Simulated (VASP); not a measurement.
# ZnAg2SnSe4 (I-42m) in VASP: single point with PBEsol

Aim: the single point of ZnAg2SnSe4 with PBEsol.

Everything below comes from runs of VASP 6.6.1. Logs are shortened: lines on timing, memory, paths and dates and some standing lists are left out, and cuts for length are marked.

## Step 1: The cell of the first run

The structure is tetragonal, space group I-42m (No. 121). The conventional cell has a = 5.897 Å, b = 5.897 Å, c = 12.501 Å, α = 90.00°, β = 90.00°, γ = 90.00°. Zn (site symmetry -42m) has 4 Se at 2.52 Å within 3.3 Å. Within 3.5 Å of Ag (site symmetry -4) lie 4 Se at 2.64 Å. Within 3.4 Å of Sn (site symmetry -42m) lie 4 Se at 2.61 Å. Se (site symmetry m) has 1 Zn at 2.52 Å and 1 Sn at 2.61 Å and 2 Ag at 2.64 Å within 3.3 Å.

## Step 2: Single point, PBEsol (27.17 Å³/atom)

INCAR

```
SYSTEM = ZnAg2SnSe4
  PREC = Accurate
  ENCUT = 520
  EDIFF = 1E-7
  ISMEAR = 0
  SIGMA = 0.1
  LREAL = .FALSE.
  LASPH = .TRUE.
  NELM = 80
  ALGO = Normal
  ISIF = 2
  LWAVE = .FALSE.
  LCHARG = .TRUE.
  GGA = PS
  LELF = .TRUE.
  LVHAR = .TRUE.
  NBANDS = 46
```

KPOINTS

```
regular mesh
0
G
  8 8 8
  0 0 0
```

POSCAR

```
ZnAg2SnSe4
1.0
   -2.9486022812      2.9486022812      6.2503593027
    2.9486022812     -2.9486022812      6.2503593027
    2.9486022812      2.9486022812     -6.2503593027
Zn Ag Sn Se
1 2 1 4
Direct
    0.0000000000      0.0000000000      0.0000000000
    0.7500000000      0.2500000000      0.5000000000
    0.2500000000      0.7500000000      0.5000000000
    0.5000000000      0.5000000000      0.0000000000
    0.6368628337      0.1231873005      0.0000000000
    0.1231873005      0.6368628337      0.0000000000
    0.3631371663      0.3631371663      0.4863244669
    0.8768126995      0.8768126995      0.5136755331
```

Potentials or basis: VASP PAW PBE potentials, release 64 (Zn, Ag, Sn_d, Se).

Launch:

```bash
> cat potpaw_PBE.64/Zn/POTCAR potpaw_PBE.64/Ag/POTCAR potpaw_PBE.64/Sn_d/POTCAR potpaw_PBE.64/Se/POTCAR > POTCAR
> mpirun -np 1 vasp_std > vasp.out
```

OUTCAR:

```text
SYSTEM = ZnAg2SnSe4
   PREC = Accurate
   ENCUT = 520
   EDIFF = 1E-7
   ISMEAR = 0
   LREAL = .FALSE.
   LASPH = .TRUE.
   NELM = 80
   ISIF = 2
   GGA = PS

 ion  position               nearest neighbor table
   1  0.000  0.000  0.000-   7 2.52   6 2.52   5 2.52   8 2.52
   2  0.750  0.250  0.500-   8 2.64   6 2.64   5 2.64   7 2.64
   3  0.250  0.750  0.500-   8 2.64   5 2.64   6 2.64   7 2.64
   4  0.500  0.500  0.000-   7 2.61   6 2.61   5 2.61   8 2.61
   5  0.637  0.123  0.000-   1 2.52   4 2.61   2 2.64   3 2.64
   6  0.123  0.637  0.000-   1 2.52   4 2.61   3 2.64   2 2.64
   7  0.363  0.363  0.486-   1 2.52   4 2.61   2 2.64   3 2.64
   8  0.877  0.877  0.514-   1 2.52   4 2.61   3 2.64   2 2.64

  LATTYP: Found a body centered tetragonal cell.
 ALAT       =     5.8972045624
 C/A-ratio  =     2.1197702188

  Lattice vectors:

 A1 = (  -2.9486022812,   2.9486022812,   6.2503593027)
 A2 = (   2.9486022812,  -2.9486022812,   6.2503593027)
 A3 = (   2.9486022812,   2.9486022812,  -6.2503593027)

Analysis of symmetry for initial positions (statically):
=====================================================================
 Subroutine PRICEL returns:
 Original cell was already a primitive cell.

 Routine SETGRP: Setting up the symmetry group for a
 body centered tetragonal supercell.

 Subroutine GETGRP returns: Found  8 space group operations
 (whereof  8 operations were pure point group operations)
 out of a pool of 16 trial point group operations.

The static configuration has the point symmetry D_2d.

Analysis of symmetry for dynamics (positions and initial velocities):
=====================================================================
 Subroutine PRICEL returns:
 Original cell was already a primitive cell.

 Routine SETGRP: Setting up the symmetry group for a
 body centered tetragonal supercell.

 Subroutine GETGRP returns: Found  8 space group operations
 (whereof  8 operations were pure point group operations)
 out of a pool of 16 trial point group operations.

The dynamic configuration has the point symmetry D_2d.

 Subroutine INISYM returns: Found  8 space group operations
 (whereof  8 operations are pure point group operations),
 and found     1 'primitive' translations

----------------------------------------------------------------------------------------

                                     Primitive cell

  volume of cell :     217.3689

  direct lattice vectors                    reciprocal lattice vectors
    -2.948602281  2.948602281  6.250359303     0.000000000  0.169571869  0.079995401
     2.948602281 -2.948602281  6.250359303     0.169571869  0.000000000  0.079995401
     2.948602281  2.948602281 -6.250359303     0.169571869  0.169571869  0.000000000

  length of vectors
     7.513687659  7.513687659  7.513687659     0.187493688  0.187493688  0.239810837

  position of ions in fractional coordinates (direct lattice)
     0.000000000  0.000000000  0.000000000
     0.750000000  0.250000000  0.500000000
     0.250000000  0.750000000  0.500000000
     0.500000000  0.500000000  0.000000000
     0.636862834  0.123187300  0.000000000
     0.123187300  0.636862834  0.000000000
     0.363137166  0.363137166  0.486324467
     0.876812700  0.876812700  0.513675533

  ion indices of the primitive-cell ions
   primitive index   ion index
                 1           1
                 2           2
                 3           3
                 4           4
                 5           5
                 6           6
                 7           7
                 8           8

----------------------------------------------------------------------------------------

 KPOINTS: regular mesh

Automatic generation of k-mesh.
 Grid dimensions read from file:
 generate k-points for:    8    8    8

 Generating k-lattice:

  Cartesian coordinates                     Fractional coordinates (reciprocal lattice)
     0.000000000  0.021196484  0.009999425     0.125000000  0.000000000  0.000000000
     0.021196484  0.000000000  0.009999425     0.000000000  0.125000000  0.000000000
     0.021196484  0.021196484  0.000000000     0.000000000  0.000000000  0.125000000

  Length of vectors
     0.023436711  0.023436711  0.029976355

  Shift w.r.t. Gamma in fractional coordinates (k-lattice)
     0.000000000  0.000000000  0.000000000

 Subroutine IBZKPT returns following result:
 ===========================================

 Found     59 irreducible k-points:

 Following reciprocal coordinates:
            Coordinates               Weight
  0.000000  0.000000  0.000000      1.000000
  0.125000 -0.000000  0.000000      8.000000
  0.250000 -0.000000  0.000000      8.000000
  0.375000 -0.000000  0.000000      8.000000
  0.500000 -0.000000  0.000000      4.000000
  0.125000  0.125000  0.000000      8.000000
[... 16 lines left out ...]
  0.250000  0.125000  0.125000     16.000000
  0.375000  0.125000  0.125000      8.000000
 [... further k-points ...]
   k-points           NKPTS =     59   k-points in BZ     NKDIM =     59   number of bands    NBANDS=     46
   number of dos      NEDOS =    301   number of ions     NIONS =      8
   total plane-waves  NPLWV = 175616
   dimension x,y,z NGX =    56 NGY =   56 NGZ =   56
   dimension x,y,z NGXF=   112 NGYF=  112 NGZF=  112
   ions per type =               1   2   1   4
   NGX,Y,Z   is equivalent  to a cutoff of  12.39, 12.39, 12.39 a.u.
   NGXF,Y,Z  is equivalent  to a cutoff of  24.78, 24.78, 24.78 a.u.
 SYSTEM =  ZnAg2SnSe4
   PREC   = accura    normal or accurate (medium, high low for compatibility)
   ISTART =      0    job   : 0-new  1-cont  2-samecut
   ICHARG =      2    charge: 1-file 2-atom 10-const
   ISPIN  =      1    spin polarized calculation?
   LNONCOLLINEAR =      F non collinear calculations
   LSORBIT =      F    spin-orbit coupling
   LASPH  =      T    aspherical Exc in radial PAW
   ENCUT  =  520.0 eV  38.22 Ry    6.18 a.u.  13.97 13.97 13.97*2*pi/ulx,y,z
   NELM   =     80;   NELMIN=  2; NELMDL= -5     # of ELM steps
   EDIFF  = 0.1E-06   stopping-criterion for ELM
   LREAL  =      F    real-space projection
   EDIFFG = 0.1E-05   stopping-criterion for IOM
   NSW    =      0    number of steps for IOM
   IBRION =     -1    ionic relax: 0-MD 1-quasi-New 2-CG
   NFREE  =      0    steps in history (QN), initial steepest desc. (CG)
   ISIF   =      2    stress and relaxation
   ISYM   =      2    0-nonsym 1-usesym 2-fastsym
   POTIM  = 0.5000    time-step for ionic-motion
   TEBEG  =    0.0;   TEEND  =   0.0 temperature during run
   PSTRESS=    0.0 pullay stress
   NELECT =      72.0000    total number of electrons
   NUPDOWN=      -1.0000    fix difference up-down
   EMIN   =  10.00;   EMAX   =-10.00  energy-range for DOS
   EFERMI =   0.00;   METHOD = LEGACY
   ISMEAR =     0;   SIGMA  =   0.10  broadening in eV -4-tet -1-fermi 0-gaus
   EFERMI_NEDOS =   21; number of points for ismear=-14 and -15
   IALGO  =     38    algorithm
   IMIX   =      4    mixing-type and parameters
     AMIX     =   0.40;   BMIX     =  1.00
     AMIX_MAG =   1.60;   BMIX_MAG =  1.00
  volume/ion in A,a.u.               =      27.17       183.36
  Fermi-wavevector in a.u.,A,eV,Ry     =   1.132713  2.140517 17.456801  1.283039
  Thomas-Fermi vector in A             =   2.269415
   LORBIT       =      0    0 simple, 1 ext, 2 COOP (PROOUT), +10 PAW based schemes
   GGA     = PS    functional components
   LHFCALC =     F    Hartree Fock is set to
   AEXX    =    0.0000 exact exchange contribution
   IVDW    =     0    specifies the selected vdW correction
   LEPSILON=     F    determine dielectric tensor
   LRPA    =     F    only Hartree local field effects (RPA)
 non-spin polarized calculation
 Gauss-broadening in eV      SIGMA  =   0.10
  energy-cutoff  :      520.00
  volume of cell :      217.37
 maximum number of plane-waves:      5877
   NGX = 27   NGY = 27   NGZ = 27

 number of electron      71.9999998 magnetization

 Free energy of the ion-electron system (eV)
  ---------------------------------------------------
  ext. energy  EPLUGINS =         0.00000000
  ---------------------------------------------------
  free energy    TOTEN  =       -30.14904779 eV

  energy without entropy =      -30.14832045  energy(sigma->0) =      -30.14868412

 E-fermi :   2.9234     XC(G=0):  -9.1747

 val. band max:        2.8681716631   @ k =   0.0000   0.0000   0.0000
 cond. band min:       3.0209493934   @ k =  -0.1250  -0.1250   0.1250
 fundamental gap:      0.1527777303
 Fermi energy:         2.9234377292

 k-point     1 :       0.0000    0.0000    0.0000
  band No.  band energies     occupation
      1     -19.0493      2.00000
      2     -19.0493      2.00000
      3     -19.0321      2.00000
      4     -19.0071      2.00000
      5     -18.9776      2.00000
      6     -10.6643      2.00000
[... 38 lines left out ...]
     45       8.1496      0.00000
     46       8.4165      0.00000

 k-point     2 :       0.1250   -0.0000    0.0000
  band No.  band energies     occupation
      1     -19.0494      2.00000
      2     -19.0494      2.00000
      3     -19.0321      2.00000
      4     -19.0071      2.00000
      5     -18.9776      2.00000
      6     -10.6313      2.00000
[... 38 lines left out ...]
     45       8.2327      0.00000
     46       8.2568      0.00000

 k-point     3 :       0.2500   -0.0000    0.0000
  band No.  band energies     occupation
      1     -19.0494      2.00000
      2     -19.0494      2.00000
      3     -19.0321      2.00000
      4     -19.0071      2.00000
      5     -18.9776      2.00000
      6     -10.5380      2.00000
[... 38 lines left out ...]
     45       8.2630      0.00000
     46       8.4262      0.00000

 k-point     4 :       0.3750   -0.0000    0.0000
  band No.  band energies     occupation
      1     -19.0495      2.00000
      2     -19.0494      2.00000
      3     -19.0322      2.00000
      4     -19.0071      2.00000
      5     -18.9775      2.00000
      6     -10.4065      2.00000
[... 920 lines left out ...]
     45       8.3384      0.00000
     46       8.6838      0.00000

 k-point    23 :       0.2500    0.1250    0.1250
  band No.  band energies     occupation
      1     -19.0495      2.00000
      2     -19.0494      2.00000
      3     -19.0323      2.00000
      4     -19.0070      2.00000
      5     -18.9774      2.00000
      6     -10.3425      2.00000
[... 38 lines left out ...]
     45       8.4717      0.00000
     46       8.6971      0.00000

 k-point    24 :       0.3750    0.1250    0.1250
  band No.  band energies     occupation
      1     -19.0495      2.00000
      2     -19.0494      2.00000
      3     -19.0323      2.00000
      4     -19.0070      2.00000
      5     -18.9774      2.00000
      6     -10.2785      2.00000
[... 38 lines left out ...]
     45       8.5336      0.00000
     46       8.7968      0.00000

 [... further k-points ...]
[... 5 lines left out ...]
  --------------------------------------------------------------------------------------
  -------------------------------------------------------------------------------------
  Total       -3.7742319     -3.7742319     -3.7978959      0.0000000      0.0000000      0.0000000
  in kB      -27.8190177    -27.8190177    -27.9934397      0.0000000      0.0000000      0.0000000
  external PRESSURE =     -27.8771584 kB  Pullay stress =       0.0000000 kB

 VOLUME and BASIS-vectors are now :
 -----------------------------------------------------------------------------
  energy-cutoff  :      520.00
  volume of cell :      217.37
      direct lattice vectors                 reciprocal lattice vectors
    -2.948602281  2.948602281  6.250359303     0.000000000  0.169571869  0.079995401
     2.948602281 -2.948602281  6.250359303     0.169571869  0.000000000  0.079995401
     2.948602281  2.948602281 -6.250359303     0.169571869  0.169571869  0.000000000

 POSITION                                       TOTAL-FORCE (eV/Angst)
 -----------------------------------------------------------------------------------
      0.00000      0.00000      0.00000        -0.000000      0.000000     -0.000000
     -0.00000      2.94860      3.12518        -0.000000      0.000000      0.000000
      2.94860     -0.00000      3.12518        -0.000000      0.000000      0.000000
      0.00000      0.00000      6.25036        -0.000000      0.000000      0.000000
     -1.51462      1.51462      4.75059         0.003669     -0.003669     -0.012302
      1.51462     -1.51462      4.75059        -0.003669      0.003669     -0.012302
      1.43398      1.43398      1.49977         0.003669      0.003669      0.012302
      1.51462      1.51462      7.75013        -0.003669     -0.003669      0.012302
 -----------------------------------------------------------------------------------
    total drift:                                0.000002      0.000002      0.000000

  FREE ENERGIE OF THE ION-ELECTRON SYSTEM (eV)
  ---------------------------------------------------
  free  energy   TOTEN  =       -30.1490477867 eV

  energy  without entropy=      -30.1483204481  energy(sigma->0) =      -30.14868412
```

Run time: 13 min. Hardware: 1 thread of AMD EPYC 7R13 (Zen 3), shared host; peak memory 0.82 GiB.

Results:

- Free energy: -30.1490 eV
- Pressure: -2.8 GPa
- Largest force: 0.013 eV/Å
- Band gap on the k mesh: zero (filled and empty bands touch)

Forces on the atoms (eV/Å):
```
Zn   0.000  0.000  0.000
Ag   0.000  0.000  0.000
Ag   0.000  0.000  0.000
Sn   0.000  0.000  0.000
Se   0.004 -0.004 -0.012
Se  -0.004  0.004 -0.012
Se   0.004  0.004  0.012
Se  -0.004 -0.004  0.012
```

Levels at points of the mesh, in eV from the Fermi level:
```tsv
k point	band 33	band 34	band 35	band 36	band 37	band 38	band 39	band 40
(0.00, 0.00, 0.00)	-2.32	-0.50	-0.48	-0.06	-0.06	1.91	2.59	3.52
(0.50, 0.00, 0.00)	-1.49	-1.45	-0.87	-0.84	1.42	2.85	3.04	3.38
(0.50, 0.50, 0.00)	-1.36	-0.87	-0.38	-0.31	0.14	1.78	2.33	4.01
(0.50, 0.50, 0.50)	-1.84	-1.76	-0.74	-0.74	0.95	1.83	2.12	2.12
```

Caveat: semilocal functionals underestimate gaps, and a narrow one can read as zero; the PAW data sets were made with another functional, which shifts forces and pressure a little; spin-orbit coupling is left out, which moves the levels of the heavy elements.

The gap in the log of VASP goes by the Fermi energy; the results here count the filled bands.